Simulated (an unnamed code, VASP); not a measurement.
## Cross-check of Ti2O3 (Tistarite) between VASP and the unnamed code

Aim: how closely do two programs agree when they are given the same cell, functional and k mesh? The cell is taken from a series of runs on this material, whose earlier steps may have relaxed, scaled, displaced or heated it; both programs get it as it stands.

Method: plane waves, with VASP 6.6.1 beside it; PBEsol, DFT+U, in the unnamed code.

## (1) The structure

It takes space group R-3c (No. 167, trigonal). Conventional cell: a = 5.149 Å, b = 5.149 Å, c = 13.642 Å, α = 90.00°, β = 90.00°, γ = 120.00°. Nearest to Ti lie 6 O at 2.01 to 2.08 Å. Nearest to O lie 4 Ti at 2.01 to 2.08 Å. Farther neighbours and most contacts between anions are not listed.

## (2) VASP: relaxation of cell and atoms, PBEsol, DFT+U

The relaxed volume is the usual yardstick between codes: in a stiff, nearly cubic crystal its relative difference is about their pressure difference at one cell divided by the bulk modulus.

Lines of VASP's logs that name or quote its potential files are left out.

File INCAR:

```
SYSTEM = Ti2O3
PREC = Accurate
ENCUT = 600
EDIFF = 1E-07
NELM = 200
ISMEAR = -1
SIGMA = 0.1
LREAL = .FALSE.
ALGO = Normal
GGA = PS
NBANDS = 52
LDAU = .TRUE.
LDAUTYPE = 2
LDAUL = 2 -1
LDAUU = 3 0
LDAUJ = 0 0
LDAUPRINT = 1
LASPH = .TRUE.
LMAXMIX = 4
LORBIT = 11
LWAVE = .FALSE.
LCHARG = .FALSE.
ISIF = 3
IBRION = 2
NSW = 80
EDIFFG = -0.005
GGA_COMPAT = .FALSE.
NELMIN = 4
EFERMI = MIDGAP
KPAR = 2
```

File POSCAR:

```
Ti2O3
1.0
    2.5745000000      1.4863880000      4.5473330000
   -2.5745000000      1.4863880000      4.5473330000
    0.0000000000     -2.9727770000      4.5473330000
Ti O
4 6
Direct
    0.3450000070      0.3450000070      0.3449998909
    0.1549999930      0.1549999930      0.1549998769
    0.6549999930      0.6549999930      0.6549998769
    0.8450000070      0.8450000070      0.8449998909
    0.5670000219      0.9329999781      0.2499998839
    0.2500000000      0.5670000219      0.9329998620
    0.9329999781      0.2500000000      0.5669999058
    0.4329999781      0.0670000219      0.7499998839
    0.7500000000      0.4329999781      0.0669999058
    0.0670000219      0.7500000000      0.4329998620
```

File KPOINTS:

```
Automatic mesh
0
Gamma
8 8 8
0 0 0
```

The projector-augmented-wave data sets are Ti_sv and O (PBE family, release 64).

The run is started by

```console
$ mpirun -np 2 vasp_std
```

Numbers of over 12 decimals in the logs are rounded to 6 here.

The program printed:

```text
[banner, memory and clock lines left out]
running    2 mpi-ranks, on    1 nodes
 distrk:  each k-point on    1 cores,    2 groups
 distr:  one band on    1 cores,    1 groups

 POSCAR found type information on POSCAR TiO
 POSCAR found :  2 types and      10 ions
|                                                                             |
|               ----> ADVICE to this user running VASP <----                  |
|                                                                             |
|     You enforced a specific xc type in the INCAR file but a different       |
|     [... a line on the potential file left out ...]
|     I HOPE YOU KNOW WHAT YOU ARE DOING!                                     |
|                                                                             |

 LDA part: xc-table for (Slater+PW92), standard interpolation
 POSCAR, INCAR and KPOINTS ok, starting setup
 FFT: planning ... GRIDC
 FFT: planning ... GRID_SOFT
 FFT: planning ... GRID
 WAVECAR not read
 entering main loop
       N       E                     dE             d eps       ncg     rms          rms(c)
DAV:   1     0.141225614229E+04    0.14123E+04   -0.45501E+04  6872   0.218E+03
DAV:   2     0.172854146204E+03   -0.12394E+04   -0.11949E+04  6780   0.655E+02
DAV:   3    -0.846950878421E+02   -0.25755E+03   -0.25185E+03  8992   0.253E+02
DAV:   4    -0.106100739213E+03   -0.21406E+02   -0.21068E+02 10072   0.751E+01
DAV:   5    -0.107363800005E+03   -0.12631E+01   -0.12555E+01 10856   0.149E+01    0.355E+01
DAV:   6    -0.854737939633E+02    0.21890E+02   -0.13527E+02  9924   0.791E+01    0.136E+01
DAV:   7    -0.856732980834E+02   -0.19950E+00   -0.12169E+01  9752   0.171E+01    0.830E+00
DAV:   8    -0.856530874304E+02    0.20211E-01   -0.13669E+00  8732   0.694E+00    0.148E+00
DAV:   9    -0.856641225750E+02   -0.11035E-01   -0.20531E-01  9760   0.216E+00    0.117E+00
DAV:  10    -0.856774629216E+02   -0.13340E-01   -0.55966E-02  9840   0.187E+00    0.265E-01
DAV:  11    -0.856770323288E+02    0.43059E-03   -0.80274E-03  9032   0.668E-01    0.942E-02
DAV:  12    -0.856772496522E+02   -0.21732E-03   -0.14939E-03  9640   0.191E-01    0.320E-02
DAV:  13    -0.856772458906E+02    0.37616E-05   -0.20552E-04  9884   0.691E-02    0.933E-03
DAV:  14    -0.856772476376E+02   -0.17469E-05   -0.68555E-06  9016   0.160E-02    0.352E-03
DAV:  15    -0.856772474230E+02    0.21456E-06   -0.20079E-06  9560   0.790E-03    0.810E-04
DAV:  16    -0.856772474753E+02   -0.52312E-07   -0.69148E-08  4516   0.190E-03
   1 F= -.85677247E+02 E0= -.85644848E+02  d E =-.856772E+02
[...]
2 F= -.85701270E+02 E0= -.85674985E+02  d E =-.240221E-01
[...]
3 F= -.85701808E+02 E0= -.85676538E+02  d E =-.245602E-01
[...]
4 F= -.85701852E+02 E0= -.85678685E+02  d E =-.445008E-04
[...]
5 F= -.85703657E+02 E0= -.85679458E+02  d E =-.184908E-02
[...]
6 F= -.85704009E+02 E0= -.85679663E+02  d E =-.352639E-03
[...]
7 F= -.85704209E+02 E0= -.85679645E+02  d E =-.551945E-03
 curvature:  -1.23 expect dE=-0.393E-04 dE for cont linesearch -0.166E-07
 trial: gam= 0.06719 g(F)=  0.130E-04 g(S)=  0.190E-04 ort = 0.260E-05 (trialstep = 0.121E+01)
 search vector abs. value=  0.346E-04
 bond charge predicted
       N       E                     dE             d eps       ncg     rms          rms(c)
DAV:   1    -0.857042690437E+02   -0.60336E-04   -0.72921E-03  6888   0.664E-01    0.682E-02
DAV:   2    -0.857042588931E+02    0.10151E-04   -0.53970E-04  7128   0.130E-01    0.387E-02
DAV:   3    -0.857042355376E+02    0.23356E-04   -0.82419E-05  9812   0.559E-02    0.578E-03
DAV:   4    -0.857042364570E+02   -0.91938E-06   -0.13827E-05  9268   0.192E-02    0.367E-03
DAV:   5    -0.857042363230E+02    0.13401E-06   -0.41827E-07  6212   0.467E-03    0.156E-03
DAV:   6    -0.857042362448E+02    0.78206E-07   -0.14296E-07  3988   0.243E-03
   8 F= -.85704236E+02 E0= -.85679450E+02  d E =-.275248E-04
 trial-energy change:   -0.000028  1 .order   -0.000027   -0.000039   -0.000015
 step:   1.8800(harm=  1.9884)  dis= 0.00044  next Energy=   -85.704241 (dE=-0.318E-04)
 reached required accuracy - stopping structural energy minimisation
```

OUTCAR, selected parts (step 2):

```text
ion  position               nearest neighbor table
   1  0.345  0.345  0.345-   9 2.01  10 2.01   8 2.01   7 2.08   5 2.08   6 2.08   2 2.59
   2  0.155  0.155  0.155-  10 2.01   9 2.01   8 2.01   6 2.08   5 2.08   7 2.08   1 2.59
   3  0.655  0.655  0.655-   6 2.01   7 2.01   5 2.01  10 2.08   8 2.08   9 2.08   4 2.59
   4  0.845  0.845  0.845-   7 2.01   6 2.01   5 2.01   9 2.08   8 2.08  10 2.08   3 2.59
   5  0.567  0.933  0.250-   3 2.01   4 2.01   1 2.08   2 2.08
   6  0.250  0.567  0.933-   3 2.01   4 2.01   2 2.08   1 2.08
   7  0.933  0.250  0.567-   4 2.01   3 2.01   1 2.08   2 2.08
   8  0.433  0.067  0.750-   2 2.01   1 2.01   4 2.08   3 2.08
   9  0.750  0.433  0.067-   1 2.01   2 2.01   4 2.08   3 2.08
  10  0.067  0.750  0.433-   2 2.01   1 2.01   3 2.08   4 2.08

  LATTYP: Found a trigonal (rhomboedric) cell.
 ALAT       =     5.4328295528
 COS(alpha) =     0.5508787224

 Subroutine GETGRP returns: Found 12 space group operations
 (whereof  6 operations were pure point group operations)

The static configuration has the point symmetry S_6 .
 The point group associated with its full space group is D_3d.

 Found     65 irreducible k-points:

   k-points           NKPTS =     65   k-points in BZ     NKDIM =     65   number of bands    NBANDS=     52

   dimension x,y,z NGX =    48 NGY =   48 NGZ =   48
   dimension x,y,z NGXF=    96 NGYF=   96 NGZF=   96

   ENCUT  =  600.0 eV  44.10 Ry    6.64 a.u.  10.85 10.85 10.85*2*pi/ulx,y,z

   NELECT =      84.0000    total number of electrons

 k-points in reciprocal lattice and weights: Automatic mesh
   0.00000000  0.00000000  0.00000000       0.002
   0.12500000  0.00000000  0.00000000       0.012
   0.25000000  0.00000000  0.00000000       0.012
   0.37500000  0.00000000  0.00000000       0.012
   0.50000000  0.00000000  0.00000000       0.006
   0.12500000  0.12500000  0.00000000       0.012
   0.25000000  0.12500000  0.00000000       0.023
   0.37500000  0.12500000  0.00000000       0.023
   0.50000000  0.12500000  0.00000000       0.023
[...]
-0.37500000  0.50000000  0.37500000       0.012
   0.50000000  0.50000000  0.50000000       0.002

atom =   1  type =  1  l = 2

 onsite density matrix

spin component  1

  0.1325  0.0405  0.0000 -0.0071  0.0000
  0.0405  0.1444 -0.0000 -0.0000 -0.0071
[...]
0.0000 -0.0071  0.0000 -0.0405  0.1325

 occupancies and eigenvectors

  o =  0.0969  v =  0.5167 -0.3580 -0.0000  0.5480  0.5519  0.0000  0.0000  0.0000  0.0000  0.0000      0.0000  0.0000  0.0000  0.0000  0.0000  0.0000  0.0000  0.0000  0.0000  0.0000
  o =  0.0969  v =  0.0000  0.0000  0.0000  0.0000  0.0000  0.5167 -0.3580 -0.0000  0.5480  0.5519      0.0000  0.0000  0.0000  0.0000  0.0000  0.0000  0.0000  0.0000  0.0000  0.0000
  o =  0.0969  v =  0.0000  0.0000  0.0000  0.0000  0.0000  0.5519 -0.5480 -0.0000 -0.3580 -0.5167      0.0000  0.0000  0.0000  0.0000  0.0000  0.0000  0.0000  0.0000  0.0000  0.0000
  o =  0.0969  v =  0.5519 -0.5480 -0.0000 -0.3580 -0.5167  0.0000  0.0000  0.0000  0.0000  0.0000      0.0000  0.0000  0.0000  0.0000  0.0000  0.0000  0.0000  0.0000  0.0000  0.0000
  o =  0.1800  v = -0.3279 -0.4862 -0.0000 -0.5789  0.5665  0.0000  0.0000  0.0000  0.0000  0.0000      0.0000  0.0000  0.0000  0.0000  0.0000  0.0000  0.0000  0.0000  0.0000  0.0000
  o =  0.1800  v =  0.0000  0.0000  0.0000  0.0000  0.0000 -0.3279 -0.4862 -0.0000 -0.5789  0.5665      0.0000  0.0000  0.0000  0.0000  0.0000  0.0000  0.0000  0.0000  0.0000  0.0000
  o =  0.1800  v =  0.0000  0.0000  0.0000  0.0000  0.0000 -0.5665 -0.5789 -0.0000  0.4862 -0.3279      0.0000  0.0000  0.0000  0.0000  0.0000  0.0000  0.0000  0.0000  0.0000  0.0000
  o =  0.1800  v = -0.5665 -0.5789 -0.0000  0.4862 -0.3279  0.0000  0.0000  0.0000  0.0000  0.0000      0.0000  0.0000  0.0000  0.0000  0.0000  0.0000  0.0000  0.0000  0.0000  0.0000
  o =  0.3633  v =  0.0000  0.0000  0.0000  0.0000  0.0000 -0.0000 -0.0000  1.0000 -0.0000  0.0000      0.0000  0.0000  0.0000  0.0000  0.0000  0.0000  0.0000  0.0000  0.0000  0.0000
  o =  0.3633  v = -0.0000 -0.0000  1.0000 -0.0000  0.0000  0.0000  0.0000  0.0000  0.0000  0.0000      0.0000  0.0000  0.0000  0.0000  0.0000  0.0000  0.0000  0.0000  0.0000  0.0000

atom =   4  type =  1  l = 2

 onsite density matrix

spin component  1

  0.1325 -0.0405 -0.0000 -0.0071 -0.0000
 -0.0405  0.1444 -0.0000  0.0000 -0.0071
 -0.0000 -0.0000  0.3633  0.0000  0.0000
 -0.0071  0.0000  0.0000  0.1444  0.0405
 -0.0000 -0.0071  0.0000  0.0405  0.1325

spin component  2

 occupancies and eigenvectors

  o =  0.0969  v = -0.5167 -0.3580 -0.0000 -0.5480  0.5519  0.0000  0.0000  0.0000  0.0000  0.0000      0.0000  0.0000  0.0000  0.0000  0.0000  0.0000  0.0000  0.0000  0.0000  0.0000
  o =  0.0969  v =  0.0000  0.0000  0.0000  0.0000  0.0000 -0.5167 -0.3580 -0.0000 -0.5480  0.5519      0.0000  0.0000  0.0000  0.0000  0.0000  0.0000  0.0000  0.0000  0.0000  0.0000
  o =  0.0969  v =  0.0000  0.0000  0.0000  0.0000  0.0000 -0.5519 -0.5480 -0.0000  0.3580 -0.5167      0.0000  0.0000  0.0000  0.0000  0.0000  0.0000  0.0000  0.0000  0.0000  0.0000
  o =  0.0969  v = -0.5519 -0.5480 -0.0000  0.3580 -0.5167  0.0000  0.0000  0.0000  0.0000  0.0000      0.0000  0.0000  0.0000  0.0000  0.0000  0.0000  0.0000  0.0000  0.0000  0.0000
  o =  0.1800  v =  0.3279 -0.4862 -0.0000  0.5789  0.5665  0.0000  0.0000  0.0000  0.0000  0.0000      0.0000  0.0000  0.0000  0.0000  0.0000  0.0000  0.0000  0.0000  0.0000  0.0000
  o =  0.1800  v =  0.0000  0.0000  0.0000  0.0000  0.0000  0.3279 -0.4862 -0.0000  0.5789  0.5665      0.0000  0.0000  0.0000  0.0000  0.0000  0.0000  0.0000  0.0000  0.0000  0.0000
  o =  0.1800  v =  0.0000  0.0000  0.0000  0.0000  0.0000  0.5665 -0.5789 -0.0000 -0.4862 -0.3279      0.0000  0.0000  0.0000  0.0000  0.0000  0.0000  0.0000  0.0000  0.0000  0.0000
  o =  0.1800  v =  0.5665 -0.5789 -0.0000 -0.4862 -0.3279  0.0000  0.0000  0.0000  0.0000  0.0000      0.0000  0.0000  0.0000  0.0000  0.0000  0.0000  0.0000  0.0000  0.0000  0.0000
  o =  0.3633  v =  0.0000  0.0000  0.0000  0.0000  0.0000  0.0000 -0.0000  1.0000  0.0000  0.0000      0.0000  0.0000  0.0000  0.0000  0.0000  0.0000  0.0000  0.0000  0.0000  0.0000
  o =  0.3633  v =  0.0000 -0.0000  1.0000  0.0000  0.0000  0.0000  0.0000  0.0000  0.0000  0.0000      0.0000  0.0000  0.0000  0.0000  0.0000  0.0000  0.0000  0.0000  0.0000  0.0000

 average (electrostatic) potential at core
       1 -74.0893       2 -74.0893       3 -74.0893       4 -74.0893       5 -68.2067
       6 -68.2067       7 -68.2066       8 -68.2067       9 -68.2067      10 -68.2067

 E-fermi :   8.8572

 k-point     1 :       0.0000    0.0000    0.0000
  band No.  band energies     occupation
    ...
     38       4.6905      2.00000
     39       4.6905      2.00000
     40       4.9408      2.00000
     41       7.6005      1.99999
     42       8.8336      1.11749
     43       9.0530      0.24724
     44       9.0530      0.24724
     45       9.5213      0.00261
     46       9.5213      0.00261
     47       9.6600      0.00065
    ...

 k-point     2 :       0.1250    0.0000    0.0000
  band No.  band energies     occupation
    ...
     38       4.4482      2.00000
     39       4.6062      2.00000
     40       4.8574      2.00000
     41       7.6690      1.99999
     42       8.6335      1.80692
     43       9.1111      0.14628
     44       9.2089      0.05763
     45       9.5421      0.00212
     46       9.5777      0.00148
     47       9.6774      0.00055
    ...

 k-point     3 :       0.2500    0.0000    0.0000
  band No.  band energies     occupation
    ...
     38       4.1690      2.00000
     39       4.3806      2.00000
     40       4.7044      2.00000
     41       7.8144      1.99994
     42       8.3782      1.98351
     43       9.2359      0.04432
     44       9.2818      0.02823
     45       9.6713      0.00058
     46       9.6910      0.00048
     47       9.7648      0.00023
    ...

 k-point     4 :       0.3750    0.0000    0.0000
  band No.  band energies     occupation
    ...
     38       3.9579      2.00000
     39       4.4248      2.00000
     40       4.6353      2.00000
     41       7.9495      1.99977
     42       8.1809      1.99769
     43       9.3337      0.01690
     44       9.3546      0.01373
     45       9.6903      0.00048
     46       9.6943      0.00046
     47      10.0508      0.00001
    ...

 k-point     5 :       0.5000    0.0000    0.0000
  band No.  band energies     occupation
    ...
     38       3.8360      2.00000
     39       4.5774      2.00000
     40       4.5774      2.00000
     41       8.0535      1.99935
     42       8.0535      1.99935
     43       9.3893      0.00972
     44       9.3893      0.00972
     45       9.6880      0.00049
     46       9.6880      0.00049
     47      10.1644      0.00000
    ...

 k-point     6 :       0.1250    0.1250    0.0000
  band No.  band energies     occupation
    ...
     38       4.4286      2.00000
     39       4.6439      2.00000
     40       4.8237      2.00000
     41       7.7160      1.99998
     42       8.6201      1.82912
     43       9.1172      0.13824
     44       9.2637      0.03375
     45       9.4502      0.00530
     46       9.6099      0.00108
     47       9.7221      0.00035
    ...

  Total       -0.0123235     -0.0123235      0.0189311      0.0000000     -0.0000000      0.0000000
  in kB       -0.1876172     -0.1876172      0.2882132      0.0000000     -0.0000000      0.0000000
  external PRESSURE =      -0.0290071 kB  Pullay stress =       0.0000000 kB

  energy-cutoff  :      600.00
  volume of cell :      105.24
      direct lattice vectors                 reciprocal lattice vectors
     2.580262783  1.489715143  4.563028871     0.193778713  0.111878187  0.073050901
    -2.580262783  1.489715143  4.563028871    -0.193778713  0.111878187  0.073050901
     0.000000000 -2.979431291  4.563028872     0.000000000 -0.223756374  0.073050876

 POSITION                                       TOTAL-FORCE (eV/Angst)
 -----------------------------------------------------------------------------------
      0.00000      0.00000      4.69498         0.000000     -0.000000      0.000168
      0.00000      0.00000      2.14956        -0.000000      0.000000     -0.000168
      0.00000     -0.00000      8.99410         0.000000      0.000000     -0.000168
      0.00000     -0.00000     11.53953         0.000000     -0.000000      0.000168
     -0.95154      1.48972      7.98530        -0.002601     -0.000000     -0.000000
     -0.81436     -1.56891      7.98530         0.001300     -0.002252      0.000000
      1.76590      0.07920      7.98530         0.001300      0.002252     -0.000000
      0.95154     -1.48972      5.70379         0.002601      0.000000     -0.000000
      0.81436      1.56891      5.70379        -0.001300      0.002252     -0.000000
     -1.76590     -0.07920      5.70379        -0.001300     -0.002252      0.000000
 -----------------------------------------------------------------------------------
    total drift:                                0.000036     -0.002373      0.003608

  FREE ENERGIE OF THE ION-ELECTRON SYSTEM (eV)
  ---------------------------------------------------
  free  energy   TOTEN  =       -85.7042362448 eV

  energy  without entropy=      -85.6546645374  energy(sigma->0) =      -85.67945039

 reached required accuracy - stopping structural energy minimisation

 total charge
# of ion       s       p       d       tot
------------------------------------------
    1        2.189   6.222   1.807  10.218
    2        2.189   6.222   1.807  10.218
    3        2.189   6.222   1.807  10.218
    4        2.189   6.222   1.807  10.218
    5        1.551   3.507   0.000   5.058
    6        1.551   3.507   0.000   5.058
    7        1.551   3.507   0.000   5.058
    8        1.551   3.507   0.000   5.058
    9        1.551   3.507   0.000   5.058
   10        1.551   3.507   0.000   5.058
--------------------------------------------------
tot         18.063  45.930   7.229  71.222
```

This run has no spin polarisation, so a moment on Ti, if there is one, isn't seen. The gap is under twice the smearing width, so the edge states are partly filled and the run can't tell a small gap from a semimetal. The run keeps the 12 symmetry operations of its start, so it cannot find a distortion of lower symmetry.

(Continued in part 2 of 2.)

[Lines on the potential files, build, host, timing and source positions are cut from VASP's logs without a mark.]

[Logs are printed without paths, hosts, clocks, repeated set-up lines and the standing remarks that a program may print on its own settings, such as how far it seeks lower states.]

[Hosts, paths, dates, database ids (printed as entryN), source tags and the programs' standing remarks are cut or masked in the printed files.]

[VASP runs that did not converge can be left out without a line of their own.]
